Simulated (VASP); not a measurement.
Computed with vdW-DF-cx, VASP's PBE PAW potentials (set 64) (plane waves; VASP 6.6.1). For the first row: Settings: 520 eV cut-off, 8×8×8 Γ-centred mesh, first-order Methfessel-Paxton smearing of 0.10 eV, potentials Cu Au.

```
system        energy (eV/atom)
------------  ----------------
Cu3Au (L1_2)           -1.0499
Cu (fcc)               -1.0377
Au (fcc)               -0.9055
```

The references are the elements' solids at the same level; no temperature or zero-point terms are added.  Spin-orbit coupling is left out; its shift of gold's energy largely cancels between the alloy and the elements.

Question: What is the formation energy per atom of Cu3Au?

Answer: The references average (3×(-1.0377) + 1×(-0.9055))/4 = -1.0047 eV, so the formation energy is -1.0499 − (-1.0047) = -0.045 eV/atom. Measured: -0.074 eV/atom at 320 K (as given by Niraj K. Nepal et al., Physical Review B (2019), arXiv:1905.09348).
